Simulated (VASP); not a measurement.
# KNaCl2 (R-3m) in VASP: further runs

KNaCl2 is run at these levels: PBEsol; tasks: single point.

Everything below comes from runs of VASP 6.6.1. Logs are shortened: lines on timing, memory, paths and dates and some standing lists are left out, and cuts for length are marked.

## 1. The cell of the first run

The structure is trigonal, space group R-3m (No. 166). The conventional cell has a = 4.169 Å, b = 4.169 Å, c = 20.715 Å, α = 90.00°, β = 90.00°, γ = 120.00°. Within 3.8 Å of K (site symmetry -3m) lie 6 Cl at 2.92 Å. Na (site symmetry -3m) has 6 Cl at 3.00 Å within 4.0 Å. Cl (site symmetry 3m) has 3 K at 2.92 Å and 3 Na at 3.00 Å within 3.8 Å.

## 2. Single point, PBEsol

INCAR

```
  ALGO = Normal
  EDIFF = 1E-6
  ENCUT = 520
  GGA = PS
  ISIF = 2
  ISMEAR = -1
  LASPH = True
  LCHARG = False
  LREAL = False
  LWAVE = False
  NBANDS = 23
  NELM = 100
  PREC = Accurate
  SIGMA = 0.35
```

KPOINTS

```
k-points
0
Gamma
  6 6 6
```

POSCAR

```
KNaCl2
1.0
    2.0847390435      1.2036246480      6.9048485492
   -2.0847390435      1.2036246480      6.9048485492
    0.0000000000     -2.4072492959      6.9048485492
K Na Cl
1 1 2
Direct
    0.5000000000      0.5000000000      0.5000000000
    0.0000000000      0.0000000000      0.0000000000
    0.7533412978      0.7533412978      0.7533412978
    0.2466587022      0.2466587022      0.2466587022
```

Potentials or basis: VASP PAW PBE potentials, release 64 (K_sv, Na_pv, Cl).

Launch:

```bash
$ cat potpaw_PBE.64/K_sv/POTCAR potpaw_PBE.64/Na_pv/POTCAR potpaw_PBE.64/Cl/POTCAR > POTCAR
$ mpirun -np 1 vasp_std > vasp.out
```

OUTCAR:

```text
EDIFF = 1E-6
   ENCUT = 520
   GGA = PS
   ISIF = 2
   ISMEAR = -1
   LASPH = True
   LREAL = False
   NELM = 100
   PREC = Accurate

 ion  position               nearest neighbor table
   1  0.500  0.500  0.500-   4 2.92   4 2.92   3 2.92   3 2.92   4 2.92   3 2.92
   2  0.000  0.000  0.000-
   3  0.753  0.753  0.753-   1 2.92   1 2.92   1 2.92
   4  0.247  0.247  0.247-   1 2.92   1 2.92   1 2.92

  LATTYP: Found a trigonal (rhomboedric) cell.
 ALAT       =     7.3124402671
 COS(alpha) =     0.8374418557

  Lattice vectors:

 A1 = (   2.0847390435,   1.2036246480,   6.9048485492)
 A2 = (  -2.0847390435,   1.2036246480,   6.9048485492)
 A3 = (   0.0000000000,  -2.4072492959,   6.9048485492)

Analysis of symmetry for initial positions (statically):
=====================================================================
 Subroutine PRICEL returns:
 Original cell was already a primitive cell.

 Routine SETGRP: Setting up the symmetry group for a
 trigonal (rhombohedral) supercell.

 Subroutine GETGRP returns: Found 12 space group operations
 (whereof 12 operations were pure point group operations)
 out of a pool of 12 trial point group operations.

The static configuration has the point symmetry D_3d.

Analysis of symmetry for dynamics (positions and initial velocities):
=====================================================================
 Subroutine PRICEL returns:
 Original cell was already a primitive cell.

 Routine SETGRP: Setting up the symmetry group for a
 trigonal (rhombohedral) supercell.

 Subroutine GETGRP returns: Found 12 space group operations
 (whereof 12 operations were pure point group operations)
 out of a pool of 12 trial point group operations.

The dynamic configuration has the point symmetry D_3d.

 Subroutine INISYM returns: Found 12 space group operations
 (whereof 12 operations are pure point group operations),
 and found     1 'primitive' translations

----------------------------------------------------------------------------------------

                                     Primitive cell

  volume of cell :     103.9557

  direct lattice vectors                    reciprocal lattice vectors
     2.084739043  1.203624648  6.904848549     0.239838171  0.138470633  0.048275256
    -2.084739043  1.203624648  6.904848549    -0.239838171  0.138470633  0.048275256
     0.000000000 -2.407249296  6.904848549     0.000000000 -0.276941266  0.048275256

  length of vectors
     7.312440267  7.312440267  7.312440267     0.281117351  0.281117351  0.281117351

  position of ions in fractional coordinates (direct lattice)
     0.500000000  0.500000000  0.500000000
     0.000000000  0.000000000  0.000000000
     0.753341298  0.753341298  0.753341298
     0.246658702  0.246658702  0.246658702

  ion indices of the primitive-cell ions
   primitive index   ion index
                 1           1
                 2           2
                 3           3
                 4           4

----------------------------------------------------------------------------------------

 KPOINTS: k-points

Automatic generation of k-mesh.
 Grid dimensions read from file:
 generate k-points for:    6    6    6

 Generating k-lattice:

  Cartesian coordinates                     Fractional coordinates (reciprocal lattice)
     0.039973029  0.023078439  0.008045876     0.166666667  0.000000000  0.000000000
    -0.039973029  0.023078439  0.008045876     0.000000000  0.166666667  0.000000000
     0.000000000 -0.046156878  0.008045876     0.000000000  0.000000000  0.166666667

  Length of vectors
     0.046852892  0.046852892  0.046852892

  Shift w.r.t. Gamma in fractional coordinates (k-lattice)
     0.000000000  0.000000000  0.000000000

 Subroutine IBZKPT returns following result:
 ===========================================

 Found     32 irreducible k-points:

 Following reciprocal coordinates:
            Coordinates               Weight
  0.000000  0.000000  0.000000      1.000000
  0.166667 -0.000000 -0.000000      6.000000
  0.333333 -0.000000 -0.000000      6.000000
  0.500000  0.000000 -0.000000      3.000000
  0.166667  0.166667 -0.000000      6.000000
  0.333333  0.166667 -0.000000     12.000000
[... 16 lines left out ...]
  0.500000  0.500000  0.166667      6.000000
 -0.333333  0.500000  0.166667     12.000000
 [... further k-points ...]
   k-points           NKPTS =     32   k-points in BZ     NKDIM =     32   number of bands    NBANDS=     23
   number of dos      NEDOS =    301   number of ions     NIONS =      4
   total plane-waves  NPLWV = 157464
   dimension x,y,z NGX =    54 NGY =   54 NGZ =   54
   dimension x,y,z NGXF=   108 NGYF=  108 NGZF=  108
   ions per type =               1   1   2
   NGX,Y,Z   is equivalent  to a cutoff of  12.28, 12.28, 12.28 a.u.
   NGXF,Y,Z  is equivalent  to a cutoff of  24.55, 24.55, 24.55 a.u.
 SYSTEM =  unknown system
   PREC   = accura    normal or accurate (medium, high low for compatibility)
   ISTART =      0    job   : 0-new  1-cont  2-samecut
   ICHARG =      2    charge: 1-file 2-atom 10-const
   ISPIN  =      1    spin polarized calculation?
   LNONCOLLINEAR =      F non collinear calculations
   LSORBIT =      F    spin-orbit coupling
   LASPH  =      T    aspherical Exc in radial PAW
   ENCUT  =  520.0 eV  38.22 Ry    6.18 a.u.  13.60 13.60 13.60*2*pi/ulx,y,z
   NELM   =    100;   NELMIN=  2; NELMDL= -5     # of ELM steps
   EDIFF  = 0.1E-05   stopping-criterion for ELM
   LREAL  =      F    real-space projection
   EDIFFG = 0.1E-04   stopping-criterion for IOM
   NSW    =      0    number of steps for IOM
   IBRION =     -1    ionic relax: 0-MD 1-quasi-New 2-CG
   NFREE  =      0    steps in history (QN), initial steepest desc. (CG)
   ISIF   =      2    stress and relaxation
   ISYM   =      2    0-nonsym 1-usesym 2-fastsym
   POTIM  = 0.5000    time-step for ionic-motion
   TEBEG  =    0.0;   TEEND  =   0.0 temperature during run
   PSTRESS=    0.0 pullay stress
   NELECT =      30.0000    total number of electrons
   NUPDOWN=      -1.0000    fix difference up-down
   EMIN   =  10.00;   EMAX   =-10.00  energy-range for DOS
   EFERMI =   0.00;   METHOD = LEGACY
   ISMEAR =    -1;   SIGMA  =   0.35  broadening in eV -4-tet -1-fermi 0-gaus
   EFERMI_NEDOS =   21; number of points for ismear=-14 and -15
   IALGO  =     38    algorithm
   IMIX   =      4    mixing-type and parameters
     AMIX     =   0.40;   BMIX     =  1.00
     AMIX_MAG =   1.60;   BMIX_MAG =  1.00
  volume/ion in A,a.u.               =      25.99       175.38
  Fermi-wavevector in a.u.,A,eV,Ry     =   1.081847  2.044394 15.924163  1.170393
  Thomas-Fermi vector in A             =   2.217874
   LORBIT       =      0    0 simple, 1 ext, 2 COOP (PROOUT), +10 PAW based schemes
   GGA     = PS    functional components
   LHFCALC =     F    Hartree Fock is set to
   AEXX    =    0.0000 exact exchange contribution
   IVDW    =     0    specifies the selected vdW correction
   LEPSILON=     F    determine dielectric tensor
   LRPA    =     F    only Hartree local field effects (RPA)
 non-spin polarized calculation
  energy-cutoff  :      520.00
  volume of cell :      103.96
 maximum number of plane-waves:      2821
   NGX = 27   NGY = 27   NGZ = 27

 number of electron      30.0000004 magnetization

 Free energy of the ion-electron system (eV)
  ---------------------------------------------------
  ext. energy  EPLUGINS =         0.00000000
  ---------------------------------------------------
  free energy    TOTEN  =       -13.73796593 eV

  energy without entropy =      -13.73532611  energy(sigma->0) =      -13.73664602

 E-fermi :   1.8369     XC(G=0):  -8.1100

 val. band max:       -1.2880311769   @ k =   0.0000   0.0000   0.0000
 cond. band min:       3.5871623452   @ k =   0.0000   0.0000   0.0000
 fundamental gap:      4.8751935221
 Fermi energy:         1.8368941551

 k-point     1 :       0.0000    0.0000    0.0000
  band No.  band energies     occupation
      1     -27.7856      2.00000
      2     -22.4649      2.00000
      3     -22.4642      2.00000
      4     -22.4642      2.00000
      5     -13.7352      2.00000
      6     -13.6545      2.00000
[... 15 lines left out ...]
     22       9.0812      0.00000
     23       9.0812      0.00000

 k-point     2 :       0.1667   -0.0000   -0.0000
  band No.  band energies     occupation
      1     -27.7806      2.00000
      2     -22.4667      2.00000
      3     -22.4648      2.00000
      4     -22.4643      2.00000
      5     -13.6786      2.00000
      6     -13.6722      2.00000
[... 15 lines left out ...]
     22       8.7895      0.00000
     23       9.2016      0.00000

 k-point     3 :       0.3333   -0.0000   -0.0000
  band No.  band energies     occupation
      1     -27.7704      2.00000
      2     -22.4717      2.00000
      3     -22.4659      2.00000
      4     -22.4630      2.00000
      5     -13.7142      2.00000
      6     -13.5473      2.00000
[... 15 lines left out ...]
     22       9.3920      0.00000
     23       9.6784      0.00000

 k-point     4 :       0.5000    0.0000   -0.0000
  band No.  band energies     occupation
      1     -27.7653      2.00000
      2     -22.4742      2.00000
      3     -22.4664      2.00000
      4     -22.4623      2.00000
      5     -13.7377      2.00000
      6     -13.4711      2.00000
[... 15 lines left out ...]
     22       9.3546      0.00000
     23       9.8443      0.00000

 k-point     5 :       0.1667    0.1667   -0.0000
  band No.  band energies     occupation
      1     -27.7806      2.00000
      2     -22.4667      2.00000
      3     -22.4648      2.00000
      4     -22.4643      2.00000
      5     -13.7093      2.00000
      6     -13.6407      2.00000
[... 434 lines left out ...]
 k-point    22 :      -0.1667    0.3333    0.1667
  band No.  band energies     occupation
      1     -27.7653      2.00000
      2     -22.4729      2.00000
      3     -22.4677      2.00000
      4     -22.4624      2.00000
      5     -13.7018      2.00000
      6     -13.5138      2.00000
[... 15 lines left out ...]
     22       9.8270      0.00000
     23      10.1432      0.00000

 k-point    23 :       0.5000    0.5000    0.1667
  band No.  band energies     occupation
      1     -27.7704      2.00000
      2     -22.4717      2.00000
      3     -22.4659      2.00000
      4     -22.4630      2.00000
      5     -13.7187      2.00000
      6     -13.5433      2.00000
[... 15 lines left out ...]
     22       9.6148      0.00000
     23       9.6488      0.00000

 k-point    24 :      -0.3333    0.5000    0.1667
  band No.  band energies     occupation
      1     -27.7653      2.00000
      2     -22.4729      2.00000
      3     -22.4677      2.00000
      4     -22.4624      2.00000
      5     -13.6921      2.00000
      6     -13.5256      2.00000
[... 15 lines left out ...]
     22       9.6376      0.00000
     23      10.5091      0.00000

 [... further k-points ...]

------------------------ aborting loop because EDIFF is reached ----------------------------------------

  FORCE on cell =-STRESS in cart. coord.  units (eV):
  Direction    XX          YY          ZZ          XY          YZ          ZX
  --------------------------------------------------------------------------------------
  -------------------------------------------------------------------------------------
  Total        0.8468484      0.8468484      0.4317028     -0.0000000      0.0000000      0.0000000
  in kB       13.0517298     13.0517298      6.6534558     -0.0000000      0.0000000      0.0000000
  external PRESSURE =      10.9189718 kB  Pullay stress =       0.0000000 kB

 VOLUME and BASIS-vectors are now :
 -----------------------------------------------------------------------------
  energy-cutoff  :      520.00
  volume of cell :      103.96
      direct lattice vectors                 reciprocal lattice vectors
     2.084739043  1.203624648  6.904848549     0.239838171  0.138470633  0.048275256
    -2.084739043  1.203624648  6.904848549    -0.239838171  0.138470633  0.048275256
     0.000000000 -2.407249296  6.904848549     0.000000000 -0.276941266  0.048275256

 POSITION                                       TOTAL-FORCE (eV/Angst)
 -----------------------------------------------------------------------------------
      0.00000      0.00000     10.35727         0.000000     -0.000000      0.000000
      0.00000      0.00000      0.00000         0.000000     -0.000000      0.000000
      0.00000      0.00000     15.60512         0.000000     -0.000000     -0.866576
      0.00000      0.00000      5.10942         0.000000      0.000000      0.866576
 -----------------------------------------------------------------------------------
    total drift:                               -0.000000     -0.000000      0.000000

  FREE ENERGIE OF THE ION-ELECTRON SYSTEM (eV)
  ---------------------------------------------------
  free  energy   TOTEN  =       -13.7379659265 eV

  energy  without entropy=      -13.7353261050  energy(sigma->0) =      -13.73664602
```

Run time: 2.2 min. Hardware: 1 thread of Intel Xeon Platinum 8488C (Sapphire Rapids), shared host; peak memory 0.41 GiB.

Results:

```
Free energy            : -13.7380 eV
Pressure               : 1.1 GPa
Largest force          : 0.867 eV/Å
Band gap on the k mesh : 4.88 eV
```

Forces in eV/Å, atoms in the order of the input:
```
K    0.000  0.000  0.000
Na   0.000  0.000  0.000
Cl   0.000  0.000 -0.867
Cl   0.000  0.000  0.867
```

Stress tensor (GPa, compression positive):
```
1.31 0.00 0.00
0.00 1.31 0.00
0.00 0.00 0.67
```

Caveat: so wide a smearing shifts energies and pressures; the PAW data sets were made with another functional, which shifts forces and pressure a little. A k mesh can miss the band edges.

## 3. Single point, PBEsol

INCAR

```
ALGO     = Normal         # electronic algorithm
EDIFF    = 1E-6           # SCF threshold, eV
ENCUT    = 520            # plane-wave cutoff, eV
GGA      = PS             # functional
ISIF     = 2              # what is computed and relaxed
ISMEAR   = -1             # smearing method
LASPH    = T              # aspherical terms in the spheres
LCHARG   = F              # write CHGCAR
LREAL    = F              # projectors in reciprocal space
LWAVE    = F              # write WAVECAR
NBANDS   = 23             # bands
NELM     = 60             # most SCF steps
PREC     = Accurate       # precision mode
SIGMA    = 0.35           # smearing width, eV
```

KPOINTS is that of step 2.

POSCAR

```
KNaCl2
1.0
    2.1865949954      1.2624312092      6.2765480479
   -2.1865949954      1.2624312092      6.2765480479
    0.0000000000     -2.5248624184      6.2765480479
K Na Cl
1 1 2
Direct
    0.5000000000      0.5000000000      0.5000000000
    0.0000000000      0.0000000000      0.0000000000
    0.7292036696      0.7292036696      0.7292036696
    0.2707963304      0.2707963304      0.2707963304
```

Potentials or basis: VASP PAW PBE potentials, release 64 (K_sv, Na_pv, Cl).

Launch:

```bash
$ cat potpaw_PBE.64/K_sv/POTCAR potpaw_PBE.64/Na_pv/POTCAR potpaw_PBE.64/Cl/POTCAR > POTCAR
$ mpirun -np 1 vasp_std > vasp.out
```

Run time: 1.9 min. Hardware: 1 thread of Intel Xeon Platinum 8488C (Sapphire Rapids), shared host; peak memory 0.37 GiB.

The run converged. Its results:

```yaml
Free_energy: -13.7354 eV
Pressure: 0.2 GPa
Largest_force: 0.736 eV/Å
Band_gap_on_the_k_mesh: 4.53 eV
```

Forces on the atoms (eV/Å):
```
K    0.000  0.000  0.000
Na   0.000  0.000  0.000
Cl   0.000  0.000  0.736
Cl   0.000  0.000 -0.736
```

Stress tensor (GPa, compression positive):
```
-0.20  0.00  0.00
 0.00 -0.20  0.00
 0.00  0.00  0.93
```

Levels at points of the mesh, in eV from the valence-band top:
```csv
k point,band 13,band 14,band 15,band 16,band 17,band 18
"(0.00, 0.00, 0.00)",-0.24,-0.24,0.00,4.53,6.98,7.99
"(0.50, 0.00, 0.00)",-0.56,-0.35,-0.32,6.70,7.42,7.88
"(0.50, 0.50, 0.00)",-0.38,-0.24,-0.22,6.26,6.94,7.55
"(0.50, 0.50, 0.50)",-0.65,-0.37,-0.37,6.02,6.23,7.02
```

Caveat: so wide a smearing shifts energies and pressures; the PAW data sets were made with another functional, which shifts forces and pressure a little.

## 4. Single point, PBEsol

INCAR

```
SYSTEM = KNaCl2
PREC = Accurate
ENCUT = 520
EDIFF = 1E-6
ISMEAR = -1
SIGMA = 0.35
LREAL = .FALSE.
LASPH = .TRUE.
NELM = 80
ALGO = Normal
ISIF = 2
LWAVE = .FALSE.
LCHARG = .FALSE.
GGA = PS
NBANDS = 23
```

KPOINTS

```
Automatic mesh
0
G
  6 6 6
  0 0 0
```

POSCAR

```
KNaCl2
1.0
    2.1332431617      1.2316285137      6.5944234777
   -2.1332431617      1.2316285137      6.5944234777
    0.0000000000     -2.4632570273      6.5944234777
K Na Cl
1 1 2
Direct
    0.5000000000      0.5000000000      0.5000000000
    0.0000000000      0.0000000000      0.0000000000
    0.7332249985      0.7332249985      0.7332249985
    0.2667750015      0.2667750015      0.2667750015
```

Launch:

```bash
$ cat potpaw_PBE.64/K_sv/POTCAR potpaw_PBE.64/Na_pv/POTCAR potpaw_PBE.64/Cl/POTCAR > POTCAR
$ mpirun -np 1 vasp_std > vasp.out
```

Run time: 2.4 min. Hardware: 1 thread of Intel Xeon Platinum 8488C (Sapphire Rapids), shared host; peak memory 0.41 GiB.

Results (log left out):

- Free energy: -13.8629 eV
- Pressure: 0.1 GPa
- Largest force: 0.520 eV/Å
- Band gap on the k mesh: 4.70 eV

Forces on the atoms (eV/Å):
```
K    0.000  0.000  0.000
Na   0.000  0.000  0.000
Cl   0.000  0.000  0.520
Cl   0.000  0.000 -0.520
```

Stress tensor (GPa, compression positive):
```
-0.16  0.00  0.00
 0.00 -0.16  0.00
 0.00  0.00  0.49
```

Levels at points of the mesh, in eV from the valence-band top:
```tsv
k point	band 12	band 13	band 14	band 15	band 16	band 17	band 18	band 19
(0.00, 0.00, 0.00)	-0.64	-0.19	-0.19	0.00	4.70	7.03	7.83	8.52
(0.50, 0.00, 0.00)	-0.88	-0.68	-0.37	-0.33	6.77	7.62	8.03	8.94
(0.50, 0.50, 0.00)	-0.81	-0.40	-0.36	-0.33	6.38	7.09	7.67	9.40
(0.50, 0.50, 0.50)	-0.53	-0.53	-0.31	-0.31	6.06	6.30	7.09	8.79
```

Caveat: so wide a smearing shifts energies and pressures; the PAW data sets were made with another functional, which shifts forces and pressure a little. A k mesh can miss the band edges.

## 5. The runs side by side

| cell | gap on the mesh (eV) | pressure (GPa) | largest force (eV/Å) |
| --- | --- | --- | --- |
| a = 7.312 Å, angles 33.1°, 4 atoms, atomic positions A | 4.88 | 1.1 | 0.87 |
| a = 6.765 Å, angles 37.7°, 4 atoms, atomic positions B | 4.53 | 0.2 | 0.74 |
| a = 7.039 Å, angles 35.3°, 4 atoms, atomic positions C | 4.70 | 0.1 | 0.52 |

Alike in all rows: task single point; level PBEsol; potentials or basis VASP PAW PBE potentials, release 64 (K_sv, Na_pv, Cl); no spin polarisation; k mesh 6 × 6 × 6; cutoff (eV) 520; smearing fermi-dirac 0.35 eV.

Caveats: so wide a smearing shifts energies and pressures; the PAW data sets were made with another functional, which shifts forces and pressure a little.

Total energies depend on the potentials used, so only differences within one code and one set of settings carry meaning.
